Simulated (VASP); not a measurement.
Crystal: TiRh.

```
Ti Rh
1.0
     3.11520    0.00000    0.00000
     0.00000    3.11520    0.00000
     0.00000    0.00000    3.11520
Ti Rh
1 1
Direct
  0.50000 0.50000 0.50000
  0.00000 0.00000 0.00000
```

```yaml
Program: VASP 6.6.1
Task: relaxation of cell and atoms
Functional: r2SCAN
Potentials_or_basis: VASP PAW PBE potentials, release 64 (Ti_sv, Rh_pv)
Cutoff: 600 eV
k_mesh: 12 × 12 × 12
Occupations: fermi-dirac, width 0.08 eV
Spin: no spin polarisation
```

At the start: pressure -3.6 GPa; volume 15.12 Å³/atom.

Problem. Where does the relaxation end?

Solution. Over 4 steps the energy falls by 3.5 meV/atom and the volume is 14.82 Å³/atom (-1.9 %); space group Pm-3m (No. 221, to 0.05 Å).

Step by step:
```
step  energy change (eV)  largest force (eV/Å)  pressure (GPa)  volume (Å³)
   1              0.0000                0.0000           -3.61        30.23
   2              0.0108                0.0000            6.56        28.77
   3             -0.0069                0.0000           -0.05        29.66
   4             -0.0069                0.0000           -0.01        29.64
```

Final structure:
```cif
data_structure
_symmetry_space_group_name_H-M 'P 1'
_symmetry_Int_Tables_number 1
_cell_length_a 3.0949
_cell_length_b 3.0949
_cell_length_c 3.0949
_cell_angle_alpha 90.000
_cell_angle_beta 90.000
_cell_angle_gamma 90.000
_cell_volume 29.64
loop_
_atom_site_label
_atom_site_type_symbol
_atom_site_fract_x
_atom_site_fract_y
_atom_site_fract_z
_atom_site_occupancy
Ti1 Ti 0.50000 0.50000 0.50000 1
Rh1 Rh 0.00000 0.00000 0.00000 1
```

Caveat: the PAW data sets were made with another functional, which shifts forces and pressure a little.

The r2SCAN cell relaxation behind this (2 atoms in its input) needed 7.8 min of wall time on one MPI rank of Intel Xeon Platinum 8488C (Sapphire Rapids). The command was `mpirun -np 1 vasp_std > vasp.out`. The host was shared with other jobs.
